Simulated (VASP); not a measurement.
# GdSe (Fm-3m) in VASP: notebook, part 7 of 9

VASP 6.6.1.

## (76) Equation of state, PBE, collinear spin, ferromagnetic start, 23.30 Å³/atom

File INCAR:

```
PREC = Accurate
ENCUT = 300
EDIFF = 1E-6
ISMEAR = 0
SIGMA = 0.05
LREAL = False
LASPH = True
NELM = 100
ALGO = Normal
ISIF = 2
LWAVE = False
LCHARG = False
ISPIN = 2
MAGMOM = 7 0
LORBIT = 11
LMAXMIX = 6
GGA = PE
ADDGRID = False
```

File KPOINTS:

```
Automatic mesh
0
Gamma
  10 10 10
```

File POSCAR:

```
GdSe
1.0
    0.0000000000      2.8563515425      2.8563515425
    2.8563515425      0.0000000000      2.8563515425
    2.8563515425      2.8563515425      0.0000000000
Gd Se
1 1
Direct
    0.0000000000      0.0000000000      0.0000000000
    0.5000000000      0.5000000000      0.5000000000
```

Command:

```
cat potpaw_PBE.64/Gd/POTCAR potpaw_PBE.64/Se/POTCAR > POTCAR
mpirun -np 1 vasp_std > vasp.out
```

It took 47 s on 1 thread of Intel Xeon Platinum 8488C (Sapphire Rapids), shared host; peak memory 0.18 GiB.

The run converged, but a check on its numbers failed (symmetry, net force, bounds or a known fault of this set-up), so they aren't taken as properties of the crystal.

Caveat: the cutoff lies under the usual one of these potentials, so the numbers hold a large basis-set error; spin-orbit coupling is left out, which moves the levels of the heavy elements; a cell with one magnetic atom can't hold antiferromagnetic order, which such compounds often take; without U or exact exchange the f levels are misplaced, which can shift volumes.

## (77) Equation of state, PBE, collinear spin, ferromagnetic start, 24.75 Å³/atom

INCAR is that of step 76.

KPOINTS is that of step 76.

File POSCAR:

```
GdSe
1.0
    0.0000000000      2.9140711651      2.9140711651
    2.9140711651      0.0000000000      2.9140711651
    2.9140711651      2.9140711651      0.0000000000
Gd Se
1 1
Direct
    0.0000000000      0.0000000000      0.0000000000
    0.5000000000      0.5000000000      0.5000000000
```

Command:

```
cat potpaw_PBE.64/Gd/POTCAR potpaw_PBE.64/Se/POTCAR > POTCAR
mpirun -np 1 vasp_std > vasp.out
```

Wall time 43 s (1 thread of Intel Xeon Platinum 8488C (Sapphire Rapids), shared host); peak memory 0.18 GiB.

The run converged, but a check on its numbers failed (symmetry, net force, bounds or a known fault of this set-up), so they aren't taken as properties of the crystal.

Caveat: the cutoff lies under the usual one of these potentials, so the numbers hold a large basis-set error; spin-orbit coupling is left out, which moves the levels of the heavy elements; a cell with one magnetic atom can't hold antiferromagnetic order, which such compounds often take; without U or exact exchange the f levels are misplaced, which can shift volumes.

## (78) Equation of state, PBE, collinear spin, ferromagnetic start, 23.30 Å³/atom

Changes to INCAR since step 77:

```diff
@@ -1,3 +1,3 @@
 PREC = Accurate
-ENCUT = 300
+ENCUT = 700
 EDIFF = 1E-6
```

File KPOINTS:

```
Automatic mesh
0
Gamma
  7 7 7
```

File POSCAR:

```
GdSe
1.0
    0.0000000000      2.8563515425      2.8563515425
    2.8563515425      0.0000000000      2.8563515425
    2.8563515425      2.8563515425      0.0000000000
Gd Se
1 1
Direct
    0.0000000000      0.0000000000      0.0000000000
    0.5000000000      0.5000000000      0.5000000000
```

Potentials or basis: VASP PAW PBE potentials, release 64 (Gd, Se).

Command:

```
cat potpaw_PBE.64/Gd/POTCAR potpaw_PBE.64/Se/POTCAR > POTCAR
mpirun -np 1 vasp_std > vasp.out
```

It took 1.8 min on 1 thread of Intel Xeon Platinum 8488C (Sapphire Rapids), shared host; peak memory 0.27 GiB.

The run converged, but some of its settings lie outside the range that counts as converged, so its numbers aren't taken as properties of the crystal.

What came out:

```yaml
Free_energy: -18.8576 eV
Pressure: 6.1 GPa
Band_gap_on_the_k_mesh: none (metal or under the smearing width)
Net_moment: 6.76 μB per cell
Site_moments: Gd +6.62; Se -0.03 μB
Valence_electrons_inside_the_program's_atomic_spheres: Gd 15.30; Se 3.98
```

Caveat: spin-orbit coupling is left out, which moves the levels of the heavy elements; a cell with one magnetic atom can't hold antiferromagnetic order, which such compounds often take; without U or exact exchange the f levels are misplaced, which can shift volumes.

## (79) Equation of state, PBE, collinear spin, ferromagnetic start, 24.75 Å³/atom

INCAR is that of step 78.

KPOINTS is that of step 78.

File POSCAR:

```
GdSe
1.0
    0.0000000000      2.9140711651      2.9140711651
    2.9140711651      0.0000000000      2.9140711651
    2.9140711651      2.9140711651      0.0000000000
Gd Se
1 1
Direct
    0.0000000000      0.0000000000      0.0000000000
    0.5000000000      0.5000000000      0.5000000000
```

Command:

```
cat potpaw_PBE.64/Gd/POTCAR potpaw_PBE.64/Se/POTCAR > POTCAR
mpirun -np 1 vasp_std > vasp.out
```

Run time: 1.8 min. Hardware: 1 thread of Intel Xeon Platinum 8488C (Sapphire Rapids), shared host; peak memory 0.28 GiB.

The run converged, but some of its settings lie outside the range that counts as converged, so its numbers aren't taken as properties of the crystal.

What came out:

```yaml
Free_energy: -18.9194 eV
Pressure: 1.0 GPa
Band_gap_on_the_k_mesh: none (metal or under the smearing width)
Net_moment: 6.76 μB per cell
Site_moments: Gd +6.61; Se -0.03 μB
Valence_electrons_inside_the_program's_atomic_spheres: Gd 15.26; Se 3.94
```

Caveat: spin-orbit coupling is left out, which moves the levels of the heavy elements; a cell with one magnetic atom can't hold antiferromagnetic order, which such compounds often take; without U or exact exchange the f levels are misplaced, which can shift volumes.

## (80) Equation of state, PBE, collinear spin, ferromagnetic start, 23.30 Å³/atom

Changes to INCAR since step 79:

```diff
@@ -1,3 +1,3 @@
 PREC = Accurate
-ENCUT = 700
+ENCUT = 550
 EDIFF = 1E-6
```

File KPOINTS:

```
Automatic mesh
0
Gamma
  8 8 8
```

File POSCAR:

```
GdSe
1.0
    0.0000000000      2.8563515425      2.8563515425
    2.8563515425      0.0000000000      2.8563515425
    2.8563515425      2.8563515425      0.0000000000
Gd Se
1 1
Direct
    0.0000000000      0.0000000000      0.0000000000
    0.5000000000      0.5000000000      0.5000000000
```

Command:

```
cat potpaw_PBE.64/Gd/POTCAR potpaw_PBE.64/Se/POTCAR > POTCAR
mpirun -np 1 vasp_std > vasp.out
```

Run time: 1.7 min. Hardware: 1 thread of Intel Xeon Platinum 8488C (Sapphire Rapids), shared host; peak memory 0.24 GiB.

The run converged, but some of its settings lie outside the range that counts as converged, so its numbers aren't taken as properties of the crystal.

What came out:

| Property | Result |
| --- | --- |
| Free energy | -18.8567 eV |
| Pressure | 6.0 GPa |
| Band gap on the k mesh | none (metal or under the smearing width) |
| Net moment | 6.75 μB per cell |
| Site moments | Gd +6.62; Se -0.03 μB |
| Valence electrons inside the program's atomic spheres | Gd 15.29; Se 3.98 |

Caveat: spin-orbit coupling is left out, which moves the levels of the heavy elements; a cell with one magnetic atom can't hold antiferromagnetic order, which such compounds often take; without U or exact exchange the f levels are misplaced, which can shift volumes.

## (81) Equation of state, PBE, collinear spin, ferromagnetic start, 24.75 Å³/atom

INCAR is that of step 80.

KPOINTS is that of step 80.

File POSCAR:

```
GdSe
1.0
    0.0000000000      2.9140711651      2.9140711651
    2.9140711651      0.0000000000      2.9140711651
    2.9140711651      2.9140711651      0.0000000000
Gd Se
1 1
Direct
    0.0000000000      0.0000000000      0.0000000000
    0.5000000000      0.5000000000      0.5000000000
```

Potentials or basis: VASP PAW PBE potentials, release 64 (Gd, Se).

Command:

```
cat potpaw_PBE.64/Gd/POTCAR potpaw_PBE.64/Se/POTCAR > POTCAR
mpirun -np 1 vasp_std > vasp.out
```

Run time: 89 s. Hardware: 1 thread of Intel Xeon Platinum 8488C (Sapphire Rapids), shared host; peak memory 0.24 GiB.

The run converged, but some of its settings lie outside the range that counts as converged, so its numbers aren't taken as properties of the crystal.

Results:

```yaml
Free_energy: -18.9172 eV
Pressure: 1.0 GPa
Band_gap_on_the_k_mesh: none (metal or under the smearing width)
Net_moment: 6.75 μB per cell
Site_moments: Gd +6.61; Se -0.03 μB
Valence_electrons_inside_the_program's_atomic_spheres: Gd 15.26; Se 3.94
```

Caveat: spin-orbit coupling is left out, which moves the levels of the heavy elements; a cell with one magnetic atom can't hold antiferromagnetic order, which such compounds often take; without U or exact exchange the f levels are misplaced, which can shift volumes.

## (82) Equation of state, PBE, collinear spin, ferromagnetic start, 23.30 Å³/atom

Changes to INCAR since step 81:

```diff
@@ -1,3 +1,3 @@
 PREC = Accurate
-ENCUT = 550
+ENCUT = 400
 EDIFF = 1E-6
```

File KPOINTS:

```
Automatic mesh
0
Gamma
  10 10 10
```

File POSCAR:

```
GdSe
1.0
    0.0000000000      2.8563515425      2.8563515425
    2.8563515425      0.0000000000      2.8563515425
    2.8563515425      2.8563515425      0.0000000000
Gd Se
1 1
Direct
    0.0000000000      0.0000000000      0.0000000000
    0.5000000000      0.5000000000      0.5000000000
```

Command:

```
cat potpaw_PBE.64/Gd/POTCAR potpaw_PBE.64/Se/POTCAR > POTCAR
mpirun -np 1 vasp_std > vasp.out
```

Run time: 2 min. Hardware: 1 thread of Intel Xeon Platinum 8488C (Sapphire Rapids), shared host; peak memory 0.22 GiB.

The run converged, but some of its settings lie outside the range that counts as converged, so its numbers aren't taken as properties of the crystal.

Results:

```
Free energy                                           : -18.8379 eV
Pressure                                              : 5.5 GPa
Band gap on the k mesh                                : none (metal or under the smearing width)
Net moment                                            : 6.75 μB per cell
Site moments                                          : Gd +6.62; Se -0.03 μB
Valence electrons inside the program's atomic spheres : Gd 15.29; Se 3.98
```

Caveat: the cutoff is under 1.25 times the usual one of these potentials, so pressure, stress and relaxed cells hold a basis-set (Pulay) error; spin-orbit coupling is left out, which moves the levels of the heavy elements; a cell with one magnetic atom can't hold antiferromagnetic order, which such compounds often take; without U or exact exchange the f levels are misplaced, which can shift volumes.

## (83) Equation of state, PBE, collinear spin, ferromagnetic start, 24.75 Å³/atom

INCAR is that of step 82.

KPOINTS is that of step 82.

File POSCAR:

```
GdSe
1.0
    0.0000000000      2.9140711651      2.9140711651
    2.9140711651      0.0000000000      2.9140711651
    2.9140711651      2.9140711651      0.0000000000
Gd Se
1 1
Direct
    0.0000000000      0.0000000000      0.0000000000
    0.5000000000      0.5000000000      0.5000000000
```

Command:

```
cat potpaw_PBE.64/Gd/POTCAR potpaw_PBE.64/Se/POTCAR > POTCAR
mpirun -np 1 vasp_std > vasp.out
```

Wall time 2.4 min (1 thread of Intel Xeon Platinum 8488C (Sapphire Rapids), shared host); peak memory 0.22 GiB.

The run converged, but some of its settings lie outside the range that counts as converged, so its numbers aren't taken as properties of the crystal.

Results:

| Quantity | Value |
| --- | --- |
| Free energy | -18.8989 eV |
| Pressure | 0.5 GPa |
| Band gap on the k mesh | none (metal or under the smearing width) |
| Net moment | 6.74 μB per cell |
| Site moments | Gd +6.61; Se -0.03 μB |
| Valence electrons inside the program's atomic spheres | Gd 15.26; Se 3.94 |

Caveat: the cutoff is under 1.25 times the usual one of these potentials, so pressure, stress and relaxed cells hold a basis-set (Pulay) error; spin-orbit coupling is left out, which moves the levels of the heavy elements; a cell with one magnetic atom can't hold antiferromagnetic order, which such compounds often take; without U or exact exchange the f levels are misplaced, which can shift volumes.

## (84) Equation of state, PBE, collinear spin, ferromagnetic start, 23.30 Å³/atom

Changes to INCAR since step 83:

```diff
@@ -1,3 +1,3 @@
 PREC = Accurate
-ENCUT = 400
+ENCUT = 900
 EDIFF = 1E-6
```

File KPOINTS:

```
Automatic mesh
0
Gamma
  7 7 7
```

File POSCAR:

```
GdSe
1.0
    0.0000000000      2.8563515425      2.8563515425
    2.8563515425      0.0000000000      2.8563515425
    2.8563515425      2.8563515425      0.0000000000
Gd Se
1 1
Direct
    0.0000000000      0.0000000000      0.0000000000
    0.5000000000      0.5000000000      0.5000000000
```

Potentials or basis: VASP PAW PBE potentials, release 64 (Gd, Se).

Command:

```
cat potpaw_PBE.64/Gd/POTCAR potpaw_PBE.64/Se/POTCAR > POTCAR
mpirun -np 1 vasp_std > vasp.out
```

Wall time 2.5 min (1 thread of Intel Xeon Platinum 8488C (Sapphire Rapids), shared host); peak memory 0.34 GiB.

These settings aren't checked as converged: the numbers below hold their error.

What came out:

| Quantity | Value |
| --- | --- |
| Free energy | -18.8584 eV |
| Pressure | 6.1 GPa |
| Band gap on the k mesh | none (metal or under the smearing width) |
| Net moment | 6.76 μB per cell |
| Site moments | Gd +6.62; Se -0.03 μB |
| Valence electrons inside the program's atomic spheres | Gd 15.30; Se 3.98 |

Caveat: spin-orbit coupling is left out, which moves the levels of the heavy elements; a cell with one magnetic atom can't hold antiferromagnetic order, which such compounds often take; without U or exact exchange the f levels are misplaced, which can shift volumes.

## (85) Equation of state, PBE, collinear spin, ferromagnetic start, 24.75 Å³/atom

INCAR is that of step 84.

KPOINTS is that of step 84.

File POSCAR:

```
GdSe
1.0
    0.0000000000      2.9140711651      2.9140711651
    2.9140711651      0.0000000000      2.9140711651
    2.9140711651      2.9140711651      0.0000000000
Gd Se
1 1
Direct
    0.0000000000      0.0000000000      0.0000000000
    0.5000000000      0.5000000000      0.5000000000
```

Command:

```
cat potpaw_PBE.64/Gd/POTCAR potpaw_PBE.64/Se/POTCAR > POTCAR
mpirun -np 1 vasp_std > vasp.out
```

Run time: 2.7 min. Hardware: 1 thread of Intel Xeon Platinum 8488C (Sapphire Rapids), shared host; peak memory 0.35 GiB.

The run converged, but some of its settings lie outside the range that counts as converged, so its numbers aren't taken as properties of the crystal.

What came out:

```
Free energy                                           : -18.9202 eV
Pressure                                              : 1.0 GPa
Band gap on the k mesh                                : none (metal or under the smearing width)
Net moment                                            : 6.76 μB per cell
Site moments                                          : Gd +6.61; Se -0.03 μB
Valence electrons inside the program's atomic spheres : Gd 15.27; Se 3.94
```

Caveat: spin-orbit coupling is left out, which moves the levels of the heavy elements; a cell with one magnetic atom can't hold antiferromagnetic order, which such compounds often take; without U or exact exchange the f levels are misplaced, which can shift volumes.

## (86) Equation of state, PBE, collinear spin, ferromagnetic start, 23.30 Å³/atom

Changes to INCAR since step 85:

```diff
@@ -1,3 +1,3 @@
 PREC = Accurate
-ENCUT = 900
+ENCUT = 450
 EDIFF = 1E-6
```

File KPOINTS:

```
Automatic mesh
0
Gamma
  10 10 10
```

File POSCAR:

```
GdSe
1.0
    0.0000000000      2.8563515425      2.8563515425
    2.8563515425      0.0000000000      2.8563515425
    2.8563515425      2.8563515425      0.0000000000
Gd Se
1 1
Direct
    0.0000000000      0.0000000000      0.0000000000
    0.5000000000      0.5000000000      0.5000000000
```

Command:

```
cat potpaw_PBE.64/Gd/POTCAR potpaw_PBE.64/Se/POTCAR > POTCAR
mpirun -np 1 vasp_std > vasp.out
```

Wall time 2.2 min (1 thread of Intel Xeon Platinum 8488C (Sapphire Rapids), shared host); peak memory 0.22 GiB.

The run converged, but some of its settings lie outside the range that counts as converged, so its numbers aren't taken as properties of the crystal.

What came out:

| Quantity | Value |
| --- | --- |
| Free energy | -18.8509 eV |
| Pressure | 5.8 GPa |
| Band gap on the k mesh | none (metal or under the smearing width) |
| Net moment | 6.75 μB per cell |
| Site moments | Gd +6.62; Se -0.03 μB |
| Valence electrons inside the program's atomic spheres | Gd 15.29; Se 3.98 |

Caveat: spin-orbit coupling is left out, which moves the levels of the heavy elements; a cell with one magnetic atom can't hold antiferromagnetic order, which such compounds often take; without U or exact exchange the f levels are misplaced, which can shift volumes.

## (87) Equation of state, PBE, collinear spin, ferromagnetic start, 24.75 Å³/atom

INCAR is that of step 86.

KPOINTS is that of step 86.

File POSCAR:

```
GdSe
1.0
    0.0000000000      2.9140711651      2.9140711651
    2.9140711651      0.0000000000      2.9140711651
    2.9140711651      2.9140711651      0.0000000000
Gd Se
1 1
Direct
    0.0000000000      0.0000000000      0.0000000000
    0.5000000000      0.5000000000      0.5000000000
```

Potentials or basis: VASP PAW PBE potentials, release 64 (Gd, Se).

Command:

```
cat potpaw_PBE.64/Gd/POTCAR potpaw_PBE.64/Se/POTCAR > POTCAR
mpirun -np 1 vasp_std > vasp.out
```

Run time: 2.9 min. Hardware: 1 thread of Intel Xeon Platinum 8488C (Sapphire Rapids), shared host; peak memory 0.24 GiB.

These settings aren't checked as converged: the numbers below hold their error.

What came out:

- Free energy: -18.9123 eV
- Pressure: 0.6 GPa
- Band gap on the k mesh: none (metal or under the smearing width)
- Net moment: 6.74 μB per cell
- Site moments: Gd +6.61; Se -0.03 μB
- Valence electrons inside the program's atomic spheres: Gd 15.26; Se 3.94

Caveat: spin-orbit coupling is left out, which moves the levels of the heavy elements; a cell with one magnetic atom can't hold antiferromagnetic order, which such compounds often take; without U or exact exchange the f levels are misplaced, which can shift volumes.

## (88) Equation of state, PBE, collinear spin, ferromagnetic start, 23.30 Å³/atom

Changes to INCAR since step 87:

```diff
@@ -3,3 +3,3 @@
 EDIFF = 1E-6
-ISMEAR = 0
+ISMEAR = -5
 SIGMA = 0.05
```

KPOINTS is that of step 87.

File POSCAR:

```
GdSe
1.0
    0.0000000000      2.8563515425      2.8563515425
    2.8563515425      0.0000000000      2.8563515425
    2.8563515425      2.8563515425      0.0000000000
Gd Se
1 1
Direct
    0.0000000000      0.0000000000      0.0000000000
    0.5000000000      0.5000000000      0.5000000000
```

Command:

```
cat potpaw_PBE.64/Gd/POTCAR potpaw_PBE.64/Se/POTCAR > POTCAR
mpirun -np 1 vasp_std > vasp.out
```

Wall time 2.1 min (1 thread of Intel Xeon Platinum 8488C (Sapphire Rapids), shared host); peak memory 0.22 GiB.

The run converged, but some of its settings lie outside the range that counts as converged, so its numbers aren't taken as properties of the crystal.

Results:

| Item | Value |
| --- | --- |
| Free energy | -18.8489 eV |
| Pressure | 5.7 GPa |
| Band gap on the k mesh | none (metal or under the smearing width) |
| Net moment | 6.74 μB per cell |
| Site moments | Gd +6.62; Se -0.03 μB |
| Valence electrons inside the program's atomic spheres | Gd 15.29; Se 3.98 |

Caveat: spin-orbit coupling is left out, which moves the levels of the heavy elements; a cell with one magnetic atom can't hold antiferromagnetic order, which such compounds often take; without U or exact exchange the f levels are misplaced, which can shift volumes; tetrahedron occupations give inexact forces and stress in metals.

## (89) Equation of state, PBE, collinear spin, ferromagnetic start, 24.75 Å³/atom

INCAR is that of step 88.

KPOINTS is that of step 88.

File POSCAR:

```
GdSe
1.0
    0.0000000000      2.9140711651      2.9140711651
    2.9140711651      0.0000000000      2.9140711651
    2.9140711651      2.9140711651      0.0000000000
Gd Se
1 1
Direct
    0.0000000000      0.0000000000      0.0000000000
    0.5000000000      0.5000000000      0.5000000000
```

Command:

```
cat potpaw_PBE.64/Gd/POTCAR potpaw_PBE.64/Se/POTCAR > POTCAR
mpirun -np 1 vasp_std > vasp.out
```

It took 3.4 min on 1 thread of Intel Xeon Platinum 8488C (Sapphire Rapids), shared host; peak memory 0.24 GiB.

These settings aren't checked as converged: the numbers below hold their error.

Results:

```yaml
Free_energy: -18.9097 eV
Pressure: 0.7 GPa
Band_gap_on_the_k_mesh: none (metal or under the smearing width)
Net_moment: 6.73 μB per cell
Site_moments: Gd +6.61; Se -0.03 μB
Valence_electrons_inside_the_program's_atomic_spheres: Gd 15.26; Se 3.94
```

Caveat: spin-orbit coupling is left out, which moves the levels of the heavy elements; a cell with one magnetic atom can't hold antiferromagnetic order, which such compounds often take; without U or exact exchange the f levels are misplaced, which can shift volumes; tetrahedron occupations give inexact forces and stress in metals.

(Continued in part 8 of 9.)
